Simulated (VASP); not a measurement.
# MnPt3 (Pm-3m) in VASP: settings compared, part 2 of 2

VASP 6.6.1.

**3. Relaxation of cell and atoms, BLYP+D3(BJ), collinear spin, ferromagnetic start**

Input file INCAR:

```
SYSTEM = MnPt3
AGGAC = 1.0 ; AGGAX = 1.0
ALDAC = 0.0 ; ALDAX = 1.0
ALGO = Normal ; EDIFF = 1E-7
EDIFFG = -0.01 ; ENCUT = 500
GGA = B5 ; GGA_COMPAT = .FALSE.
IBRION = 2 ; ISIF = 3
ISMEAR = 0 ; ISPIN = 2
IVDW = 12 ; LASPH = .TRUE.
LCHARG = .FALSE. ; LMAXMIX = 4
LORBIT = 11 ; LREAL = .FALSE.
LWAVE = .FALSE. ; MAGMOM = 5.2 0 0 0
NELM = 200 ; NELMIN = 4
NSW = 80 ; PREC = Accurate
SIGMA = 0.1 ; VDW_A1 = 0.4298
VDW_A2 = 4.2359 ; VDW_S6 = 1.0
VDW_S8 = 2.6996
```

Input file KPOINTS:

```
k-points
0
G
  6 6 6
  0 0 0
```

Input file POSCAR:

```
MnPt3
1.0
    3.9000000000      0.0000000000      0.0000000000
    0.0000000000      3.9000000000      0.0000000000
    0.0000000000      0.0000000000      3.9000000000
Mn Pt
1 3
Direct
    0.0000000000      0.0000000000      0.0000000000
    0.0000000000      0.5000000000      0.5000000000
    0.5000000000      0.0000000000      0.5000000000
    0.5000000000      0.5000000000      0.0000000000
```

Potentials or basis: VASP PAW PBE potentials, release 64 (Mn_pv, Pt).

Run with:

```sh
> cat potpaw_PBE.64/Mn_pv/POTCAR potpaw_PBE.64/Pt/POTCAR > POTCAR
> mpirun -np 1 vasp_std > vasp.out
```

OUTCAR:

```text
SYSTEM = MnPt3
   EDIFF = 1E-7
   EDIFFG = -0.01
   ENCUT = 500
   GGA = B5
   IBRION = 2
   ISIF = 3
   ISMEAR = 0
   ISPIN = 2
   IVDW = 12
   LASPH = .TRUE.
   LORBIT = 11
   LREAL = .FALSE.
   NELM = 200
   NELMIN = 4
   NSW = 80
   PREC = Accurate
 IVDW          = 12

 ion  position               nearest neighbor table
   1  0.000  0.000  0.000-   2 2.76   3 2.76   4 2.76   2 2.76   3 2.76   2 2.76   4 2.76   2 2.76
                             3 2.76   4 2.76   3 2.76   4 2.76
   2  0.000  0.500  0.500-   1 2.76   3 2.76   4 2.76   1 2.76   4 2.76   1 2.76   3 2.76   1 2.76
                             3 2.76   4 2.76   4 2.76   3 2.76
   3  0.500  0.000  0.500-   1 2.76   2 2.76   4 2.76   1 2.76   4 2.76   2 2.76   4 2.76   4 2.76
                             1 2.76   2 2.76   1 2.76   2 2.76
   4  0.500  0.500  0.000-   1 2.76   2 2.76   3 2.76   2 2.76   3 2.76   1 2.76   3 2.76   3 2.76
                             1 2.76   2 2.76   2 2.76   1 2.76

  LATTYP: Found a simple cubic cell.
 ALAT       =     3.9000000000

  Lattice vectors:

 A1 = (   3.9000000000,   0.0000000000,   0.0000000000)
 A2 = (   0.0000000000,   3.9000000000,   0.0000000000)
 A3 = (   0.0000000000,   0.0000000000,   3.9000000000)

Analysis of symmetry for initial positions (statically):
=====================================================================
 Subroutine PRICEL returns:
 Original cell was already a primitive cell.

 Routine SETGRP: Setting up the symmetry group for a
 simple cubic supercell.

 Subroutine GETGRP returns: Found 48 space group operations
 (whereof 48 operations were pure point group operations)
 out of a pool of 48 trial point group operations.

The static configuration has the point symmetry O_h .

Analysis of symmetry for dynamics (positions and initial velocities):
=====================================================================
 Subroutine PRICEL returns:
 Original cell was already a primitive cell.

 Routine SETGRP: Setting up the symmetry group for a
 simple cubic supercell.

 Subroutine GETGRP returns: Found 48 space group operations
 (whereof 48 operations were pure point group operations)
 out of a pool of 48 trial point group operations.

The dynamic configuration has the point symmetry O_h .

Analysis of structural, dynamic, and magnetic symmetry:
[... 135 lines left out ...]
   GGA     = B5    functional components
   LHFCALC =     F    Hartree Fock is set to
   AEXX    =    0.0000 exact exchange contribution
   IVDW    =    12    specifies the selected vdW correction
   LEPSILON=     F    determine dielectric tensor
   LRPA    =     F    only Hartree local field effects (RPA)
 conjugate gradient relaxation of ions
 spin polarized calculation
 Gauss-broadening in eV      SIGMA  =   0.10
  energy-cutoff  :      500.00
  volume of cell :       59.32
 maximum number of plane-waves:      1532
   NGX = 15   NGY = 15   NGZ = 15

--------------------------------------- Ionic step        1  -------------------------------------------

 number of electron      42.9999977 magnetization       4.1226784

 Free energy of the ion-electron system (eV)
  ---------------------------------------------------
  ext. energy  EPLUGINS =         0.00000000
  ---------------------------------------------------
  free energy    TOTEN  =       -23.98521616 eV

  energy without entropy =      -23.96479119  energy(sigma->0) =      -23.97500368

------------------------ aborting loop because EDIFF is reached ----------------------------------------

 Edisp (eV)   -5.92775

 E8    (eV) :    -4.4548
[... 75 lines left out ...]
--------------------------------------- Ionic step        3  -------------------------------------------

 number of electron      42.9999984 magnetization       4.1308596

 Free energy of the ion-electron system (eV)
  ---------------------------------------------------
  ext. energy  EPLUGINS =         0.00000000
  ---------------------------------------------------
  free energy    TOTEN  =       -24.02967487 eV

  energy without entropy =      -24.00884748  energy(sigma->0) =      -24.01926117

 E-fermi :  10.9158     XC(G=0): -12.5121

 val. band max:       10.8902453986   @ k =   0.5000   0.3333   0.3333
 cond. band min:      10.9175617078   @ k =   0.3333   0.1667   0.0000
 fundamental gap:      0.0273163093
 Fermi energy:        10.9158327996

 spin component 1

 k-point     1 :       0.0000    0.0000    0.0000
  band No.  band energies     occupation
      1     -38.7478      1.00000
      2     -38.7478      1.00000
      3     -38.7478      1.00000
      4       1.3664      1.00000
      5       4.0554      1.00000
      6       4.6560      1.00000
[... 609 lines left out ...]
     27      11.0033      0.10797
     28      16.1705      0.00000
 Fermi energy:        10.9158327996

 spin component 2

 k-point     1 :       0.0000    0.0000    0.0000
  band No.  band energies     occupation
      1     -34.8757      1.00000
      2     -34.8757      1.00000
      3     -34.8757      1.00000
      4       1.4490      1.00000
      5       4.1638      1.00000
      6       4.9848      1.00000
[... 644 lines left out ...]
  FREE ENERGIE OF THE ION-ELECTRON SYSTEM (eV)
  ---------------------------------------------------
  free  energy   TOTEN  =       -29.9149270837 eV

  energy  without entropy=      -29.8940996922  energy(sigma->0) =      -29.90451339

 reached required accuracy - stopping structural energy minimisation

 total charge

# of ion       s       p       d       tot
------------------------------------------
    1        0.287   6.241   5.010  11.538
    2        0.678   0.591   8.110   9.379
    3        0.678   0.591   8.110   9.379
    4        0.678   0.591   8.110   9.379
--------------------------------------------------
tot          2.320   8.014  29.339  39.674

 magnetization (x)

# of ion       s       p       d       tot
------------------------------------------
    1        0.013   0.025   3.667   3.705
    2       -0.020  -0.029   0.151   0.102
    3       -0.020  -0.029   0.151   0.102
    4       -0.020  -0.029   0.151   0.102
--------------------------------------------------
tot         -0.046  -0.063   4.122   4.012
```

OSZICAR:

```text
N       E                     dE             d eps       ncg     rms          rms(c)
DAV:   1     0.368695175874E+03    0.36870E+03   -0.22055E+04  2280   0.158E+03
DAV:   2    -0.680392405565E+01   -0.37550E+03   -0.35810E+03  2376   0.408E+02
[... 36 lines left out ...]
DAV:   6    -0.240296785488E+02    0.84386E-04   -0.64743E-04  2612   0.239E-01    0.556E-02
DAV:   7    -0.240296758097E+02    0.27392E-05   -0.64654E-05  2296   0.767E-02    0.130E-02
DAV:   8    -0.240296756293E+02    0.18037E-06   -0.68476E-06  2380   0.199E-02    0.656E-03
DAV:   9    -0.240296752825E+02    0.34683E-06   -0.73939E-07  2316   0.833E-03    0.349E-03
DAV:  10    -0.240296749238E+02    0.35870E-06   -0.12313E-07  1356   0.260E-03    0.133E-03
DAV:  11    -0.240296748689E+02    0.54882E-07   -0.28930E-08  1144   0.158E-03
   3 F= -.29914927E+02 E0= -.29904513E+02  d E =-.196064E-02  mag=     4.1308
```

It took 6.1 min on 1 thread of Oxide Virtual Turin-like, shared host; peak memory 0.18 GiB.

What came out:

- Free energy: -29.9149 eV
- Relaxed volume: 14.93 Å³/atom
- Relaxed cell: a = 3.909 Å, b = 3.909 Å, c = 3.909 Å, α = 90.00°, β = 90.00°, γ = 90.00°
- Space group after relaxing (to 0.1 Å): Pm-3m (No. 221)
- Energy gained by relaxing: 0.5 meV/atom
- Ionic steps: 3
- Pressure after relaxing: 0.0 GPa
- Net moment: 4.13 μB per cell
- Site moments: Mn +3.71; Pt +0.10 μB
- Valence electrons inside the program's atomic spheres: Mn 11.54; Pt 9.38
- Dispersion energy per atom: -1.471 eV

The path:
| step | energy change (eV) | largest force (eV/Å) | pressure (GPa) | volume (Å³) |
| --- | --- | --- | --- | --- |
| 1 | 0.0000 | 0.0000 | 1.57 | 59.32 |
| 2 | 0.0064 | 0.0000 | -3.08 | 60.58 |
| 3 | -0.0020 | 0.0000 | -0.01 | 59.73 |

Final structure:
```
Mn Pt
1.0
     3.90889    0.00000    0.00000
     0.00000    3.90889    0.00000
     0.00000    0.00000    3.90889
Mn Pt
1 3
Cartesian
  0.0000 0.0000 0.0000
  0.0000 1.9544 1.9544
  1.9544 0.0000 1.9544
  1.9544 1.9544 0.0000
```

Levels at points of the mesh, in eV from the Fermi level:
Spin up:
```tsv
k point	band 20	band 21	band 22	band 23	band 24	band 25	band 26	band 27
(0.00, 0.00, 0.00)	-0.26	0.07	0.54	0.54	0.54	1.99	1.99	1.99
(0.50, 0.00, 0.00)	-1.91	-1.83	-1.19	-0.83	-0.27	0.54	7.48	7.58
(0.50, 0.50, 0.00)	-1.73	-1.68	-1.68	-1.58	0.68	1.59	1.96	1.96
(0.50, 0.50, 0.50)	-0.45	-0.26	-0.26	-0.26	-0.06	0.09	0.09	0.09
```
Spin down:
| k point | band 17 | band 18 | band 19 | band 20 | band 21 | band 22 |
| --- | --- | --- | --- | --- | --- | --- |
| (0.00, 0.00, 0.00) | 0.65 | 0.65 | 0.65 | 1.98 | 1.98 | 2.14 |
| (0.50, 0.00, 0.00) | -1.98 | -1.84 | -0.74 | 0.66 | 0.75 | 0.75 |
| (0.50, 0.50, 0.00) | -2.45 | -1.63 | -1.50 | -1.17 | 1.05 | 1.05 |
| (0.50, 0.50, 0.50) | -0.10 | -0.10 | -0.10 | 0.20 | 0.20 | 0.20 |

Caveat: the dispersion term is far too large for a dense solid, which distorts pressure and volume; the PAW data sets were made with another functional, which shifts forces and pressure a little; spin-orbit coupling is left out, which moves the levels of the heavy elements. Zero-point motion and thermal expansion aren't in these numbers.
